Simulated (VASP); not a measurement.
# KTlS2O8 (R32) in VASP: single point with PBEsol

Aim: the single point of KTlS2O8 with PBEsol.

Program: VASP 6.6.1. These are calculated values, not measurements. Logs are shortened: lines on timing, memory, paths and dates and some standing lists are left out, and cuts for length are marked.

## 1. The cell of the first run

The structure is trigonal, space group R32 (No. 155). The conventional cell has a = 4.875 Å, b = 4.875 Å, c = 25.189 Å, α = 90.00°, β = 90.00°, γ = 120.00°. K (site symmetry 32) has 12 O at 2.92 to 3.27 Å and 6 S at 3.61 Å within 3.9 Å. Tl (site symmetry 32) has 6 O at 2.25 Å within 3.0 Å. S (site symmetry 3) has 4 O at 1.46 to 1.50 Å within 1.9 Å. O (site symmetry 1) has 1 S at 1.50 Å within 2.0 Å. O (site symmetry 3) has 1 S at 1.46 Å within 1.9 Å.

## 2. Single point, PBEsol

Contents of INCAR:

```
SYSTEM = KTlS2O8
PREC = Accurate
ENCUT = 520
EDIFF = 1E-6
ISMEAR = -1
SIGMA = 0.01
LREAL = .FALSE.
LASPH = .TRUE.
NELM = 60
ALGO = Normal
ISIF = 2
LWAVE = .FALSE.
LCHARG = .FALSE.
GGA = PS
NBANDS = 53
```

Contents of KPOINTS:

```
Automatic mesh
0
G
  6 6 6
  0 0 0
```

Contents of POSCAR:

```
KTlS2O8
1.0
    2.4375547701      1.4073229187      8.3961790361
   -2.4375547701      1.4073229187      8.3961790361
    0.0000000000     -2.8146457894      8.3961790442
K Tl S O
1 1 2 8
Direct
    0.5000000000      0.5000000000      0.5000000000
    1.0000000000      0.0000000000      0.0000000000
    0.2561524595      0.2561524595      0.2561524595
    0.7438475405      0.7438475405      0.7438475405
    0.7254612007      0.4326993464      0.0129734693
    0.4326993464      0.0129734693      0.7254612007
    0.2745387993      0.9870265307      0.5673006536
    0.0129734693      0.7254612007      0.4326993464
    0.5673006536      0.2745387993      0.9870265307
    0.9870265307      0.5673006536      0.2745387993
    0.1982053699      0.1982053699      0.1982053699
    0.8017946301      0.8017946301      0.8017946301
```

Potentials or basis: VASP PAW PBE potentials, release 64 (K_sv, Tl_d, S, O).

Launch:

```
$ cat potpaw_PBE.64/K_sv/POTCAR potpaw_PBE.64/Tl_d/POTCAR potpaw_PBE.64/S/POTCAR potpaw_PBE.64/O/POTCAR > POTCAR
$ mpirun -np 1 vasp_std > vasp.out
```

OUTCAR:

```text
SYSTEM = KTlS2O8
   PREC = Accurate
   ENCUT = 520
   EDIFF = 1E-6
   ISMEAR = -1
   LREAL = .FALSE.
   LASPH = .TRUE.
   NELM = 60
   ISIF = 2
   GGA = PS

 ion  position               nearest neighbor table
   1  0.500  0.500  0.500-
   2  0.000  0.000  0.000-   5 2.25   9 2.25   6 2.25  10 2.25   7 2.25   8 2.25   4 3.42   4 3.42
                             3 3.42   3 3.42   4 3.42   3 3.42
   3  0.256  0.256  0.256-  11 1.46  10 1.50   9 1.50   7 1.50   2 3.42   2 3.42   2 3.42
   4  0.744  0.744  0.744-  12 1.46   6 1.50   5 1.50   8 1.50   2 3.42   2 3.42   2 3.42
   5  0.725  0.433  0.013-   4 1.50   2 2.25
   6  0.433  0.013  0.725-   4 1.50   2 2.25
   7  0.275  0.987  0.567-   3 1.50   2 2.25
   8  0.013  0.725  0.433-   4 1.50   2 2.25
   9  0.567  0.275  0.987-   3 1.50   2 2.25
  10  0.987  0.567  0.275-   3 1.50   2 2.25
  11  0.198  0.198  0.198-   3 1.46
  12  0.802  0.802  0.802-   4 1.46

  LATTYP: Found a trigonal (rhomboedric) cell.
 ALAT       =     8.8553968551
 COS(alpha) =     0.8484615979

  Lattice vectors:

 A1 = (   2.4375547701,   1.4073229187,   8.3961790361)
 A2 = (  -2.4375547701,   1.4073229187,   8.3961790361)
 A3 = (   0.0000000000,  -2.8146457894,   8.3961790442)

Analysis of symmetry for initial positions (statically):
=====================================================================
 Subroutine PRICEL returns:
 Original cell was already a primitive cell.

 Routine SETGRP: Setting up the symmetry group for a
 trigonal (rhombohedral) supercell.

 Subroutine GETGRP returns: Found  6 space group operations
 (whereof  6 operations were pure point group operations)
 out of a pool of 12 trial point group operations.

The static configuration has the point symmetry D_3 .

Analysis of symmetry for dynamics (positions and initial velocities):
=====================================================================
 Subroutine PRICEL returns:
 Original cell was already a primitive cell.

 Routine SETGRP: Setting up the symmetry group for a
 trigonal (rhombohedral) supercell.

 Subroutine GETGRP returns: Found  6 space group operations
 (whereof  6 operations were pure point group operations)
 out of a pool of 12 trial point group operations.

The dynamic configuration has the point symmetry D_3 .

 Subroutine INISYM returns: Found  6 space group operations
 (whereof  6 operations are pure point group operations),
 and found     1 'primitive' translations

[... 121 lines left out ...]
   ISYM   =      2    0-nonsym 1-usesym 2-fastsym
   POTIM  = 0.5000    time-step for ionic-motion
   TEBEG  =    0.0;   TEEND  =   0.0 temperature during run
   PSTRESS=    0.0 pullay stress
   NELECT =      82.0000    total number of electrons
   NUPDOWN=      -1.0000    fix difference up-down
   EMIN   =  10.00;   EMAX   =-10.00  energy-range for DOS
   EFERMI =   0.00;   METHOD = LEGACY
   ISMEAR =    -1;   SIGMA  =   0.01  broadening in eV -4-tet -1-fermi 0-gaus
   EFERMI_NEDOS =   21; number of points for ismear=-14 and -15
   IALGO  =     38    algorithm
   IMIX   =      4    mixing-type and parameters
     AMIX     =   0.40;   BMIX     =  1.00
     AMIX_MAG =   1.60;   BMIX_MAG =  1.00
  volume/ion in A,a.u.               =      14.40        97.18
  Fermi-wavevector in a.u.,A,eV,Ry     =   1.276887  2.412966 22.183484  1.630440
  Thomas-Fermi vector in A             =   2.409518
   LORBIT       =      0    0 simple, 1 ext, 2 COOP (PROOUT), +10 PAW based schemes
   GGA     = PS    functional components
   LHFCALC =     F    Hartree Fock is set to
   AEXX    =    0.0000 exact exchange contribution
   IVDW    =     0    specifies the selected vdW correction
   LEPSILON=     F    determine dielectric tensor
   LRPA    =     F    only Hartree local field effects (RPA)
 non-spin polarized calculation
  energy-cutoff  :      520.00
  volume of cell :      172.81
 maximum number of plane-waves:      4677
 NGX is ok and might be reduce to    70
   NGX = 33   NGY = 33   NGZ = 33

 number of electron      82.0000004 magnetization

 Free energy of the ion-electron system (eV)
  ---------------------------------------------------
  ext. energy  EPLUGINS =         0.00000000
  ---------------------------------------------------
  free energy    TOTEN  =       -71.42506140 eV

  energy without entropy =      -71.42506140  energy(sigma->0) =      -71.42506140

 E-fermi :   1.0702     XC(G=0):  -9.4252

 val. band max:        0.8263823644   @ k =   0.1667   0.1667   0.1667
 cond. band min:       3.0441990282   @ k =   0.0000   0.0000   0.0000
 fundamental gap:      2.2178166638
 Fermi energy:         1.0702394830

 k-point     1 :       0.0000    0.0000    0.0000
  band No.  band energies     occupation
      1     -26.0964      2.00000
      2     -22.1573      2.00000
      3     -22.0895      2.00000
      4     -17.8894      2.00000
      5     -17.8894      2.00000
      6     -17.8707      2.00000
[... 1333 lines left out ...]
     52      10.4823      0.00000
     53      10.8874      0.00000

 [... further k-points ...]
[... 5 lines left out ...]
  --------------------------------------------------------------------------------------
  -------------------------------------------------------------------------------------
  Total       -0.5392982     -0.5392982     -0.7012672      0.0000000     -0.0000000      0.0000000
  in kB       -4.9998673     -4.9998673     -6.5014916      0.0000000     -0.0000000      0.0000000
  external PRESSURE =      -5.5004087 kB  Pullay stress =       0.0000000 kB

 VOLUME and BASIS-vectors are now :
 -----------------------------------------------------------------------------
  energy-cutoff  :      520.00
  volume of cell :      172.81
      direct lattice vectors                 reciprocal lattice vectors
     2.437554770  1.407322919  8.396179036     0.205123596  0.118428163  0.039700598
    -2.437554770  1.407322919  8.396179036    -0.205123596  0.118428163  0.039700598
     0.000000000 -2.814645789  8.396179044     0.000000000 -0.236856327  0.039700599

 POSITION                                       TOTAL-FORCE (eV/Angst)
 -----------------------------------------------------------------------------------
      0.00000      0.00000     12.59427        -0.000000      0.000000      0.000000
      0.00000      0.00000      0.00000        -0.000000      0.000000      0.000000
      0.00000      0.00000      6.45211        -0.000000     -0.000000     -0.070720
      0.00000      0.00000     18.73643        -0.000000      0.000000      0.070720
      0.71362      1.59339      9.83305        -0.039918      0.080094      0.025799
      1.02310     -1.41471      9.83305         0.089322     -0.005477      0.025799
     -1.73673      0.17868     15.35549        -0.049404      0.074617     -0.025799
     -1.73673     -0.17868      9.83305        -0.049404     -0.074617      0.025799
      0.71362     -1.59339     15.35549        -0.039918     -0.080094     -0.025799
      1.02310      1.41471     15.35549         0.089322      0.005477     -0.025799
      0.00000      0.00000      4.99250        -0.000000      0.000000      0.141381
      0.00000      0.00000     20.19603        -0.000000     -0.000000     -0.141381
 -----------------------------------------------------------------------------------
    total drift:                               -0.000000     -0.000000      0.000000

  FREE ENERGIE OF THE ION-ELECTRON SYSTEM (eV)
  ---------------------------------------------------
  free  energy   TOTEN  =       -71.4250613952 eV

  energy  without entropy=      -71.4250613952  energy(sigma->0) =      -71.42506140
```

OSZICAR:

```text
N       E                     dE             d eps       ncg     rms          rms(c)
DAV:   1     0.615763618096E+03    0.61576E+03   -0.44006E+04  3400   0.147E+03
DAV:   2    -0.394647089686E+02   -0.65523E+03   -0.63662E+03  4217   0.369E+02
DAV:   3    -0.809686299794E+02   -0.41504E+02   -0.41272E+02  4456   0.939E+01
DAV:   4    -0.817425881900E+02   -0.77396E+00   -0.77147E+00  4840   0.121E+01
DAV:   5    -0.817725362081E+02   -0.29948E-01   -0.29935E-01  4904   0.162E+00    0.609E+01
DAV:   6    -0.712628532227E+02    0.10510E+02   -0.36069E+01  3987   0.365E+01    0.334E+01
DAV:   7    -0.714802476913E+02   -0.21739E+00   -0.50936E+00  4224   0.101E+01    0.101E+01
DAV:   8    -0.714282975899E+02    0.51950E-01   -0.44827E-01  4216   0.336E+00    0.112E+00
DAV:   9    -0.714227551601E+02    0.55424E-02   -0.42795E-02  4224   0.123E+00    0.474E-01
DAV:  10    -0.714246117379E+02   -0.18566E-02   -0.85754E-03  4448   0.439E-01    0.279E-01
DAV:  11    -0.714250091087E+02   -0.39737E-03   -0.22297E-03  4216   0.249E-01    0.816E-02
DAV:  12    -0.714250464407E+02   -0.37332E-04   -0.28542E-04  4256   0.120E-01    0.415E-02
DAV:  13    -0.714250570735E+02   -0.10633E-04   -0.18435E-04  4272   0.698E-02    0.235E-02
DAV:  14    -0.714250604933E+02   -0.34199E-05   -0.23674E-05  4224   0.279E-02    0.672E-03
DAV:  15    -0.714250613952E+02   -0.90186E-06   -0.30146E-06  3664   0.976E-03
   1 F= -.71425061E+02 E0= -.71425061E+02  d E =-.145137E-12
```

stdout:

```text
POSCAR found type information on POSCAR K TlS O
 POSCAR found :  4 types and      12 ions
 scaLAPACK will be used
 -----------------------------------------------------------------------------
|                                                                             |
|                                                                             |
|     You enforced a specific xc type in the INCAR file but a different       |
|     I HOPE YOU KNOW WHAT YOU ARE DOING!                                     |
|                                                                             |
 -----------------------------------------------------------------------------

 LDA part: xc-table for (Slater+PW92), standard interpolation
 POSCAR, INCAR and KPOINTS ok, starting setup
 FFT: planning ... GRIDC
 FFT: planning ... GRID_SOFT
 FFT: planning ... GRID
 WAVECAR not read
 entering main loop
```

It took 17 min on 1 thread of Intel Xeon Platinum 8375C at 2.90GHz (Ice Lake), shared host; peak memory 0.81 GiB.

What came out:

```
Free energy            : -71.4251 eV
Pressure               : -0.6 GPa
Largest force          : 0.141 eV/Å
Band gap on the k mesh : 2.22 eV (least direct gap 2.24 eV)
```

Forces on the atoms (eV/Å):
```
K    0.000  0.000  0.000
Tl   0.000  0.000  0.000
S    0.000  0.000 -0.071
S    0.000  0.000  0.071
O   -0.040  0.080  0.026
O    0.089 -0.005  0.026
O   -0.049  0.075 -0.026
O   -0.049 -0.075  0.026
O   -0.040 -0.080 -0.026
O    0.089  0.005 -0.026
O    0.000  0.000  0.141
O    0.000  0.000 -0.141
```

Stress tensor (GPa, compression positive):
```
-0.50  0.00  0.00
 0.00 -0.50  0.00
 0.00  0.00 -0.65
```

Levels at points of the mesh, in eV from the valence-band top:
| k point | band 39 | band 40 | band 41 | band 42 | band 43 | band 44 |
| --- | --- | --- | --- | --- | --- | --- |
| (0.00, 0.00, 0.00) | -0.54 | -0.02 | -0.02 | 2.22 | 7.08 | 7.16 |
| (0.50, 0.00, 0.00) | -0.45 | -0.31 | -0.30 | 2.53 | 7.03 | 7.63 |
| (0.50, 0.50, 0.00) | -0.31 | -0.30 | -0.17 | 2.47 | 6.99 | 7.56 |
| (0.50, 0.50, 0.50) | -0.47 | -0.12 | -0.12 | 2.36 | 6.32 | 7.68 |

Caveat: the PAW data sets were made with another functional, which shifts forces and pressure a little; spin-orbit coupling is left out, which moves the levels of the heavy elements. A k mesh can miss the band edges.
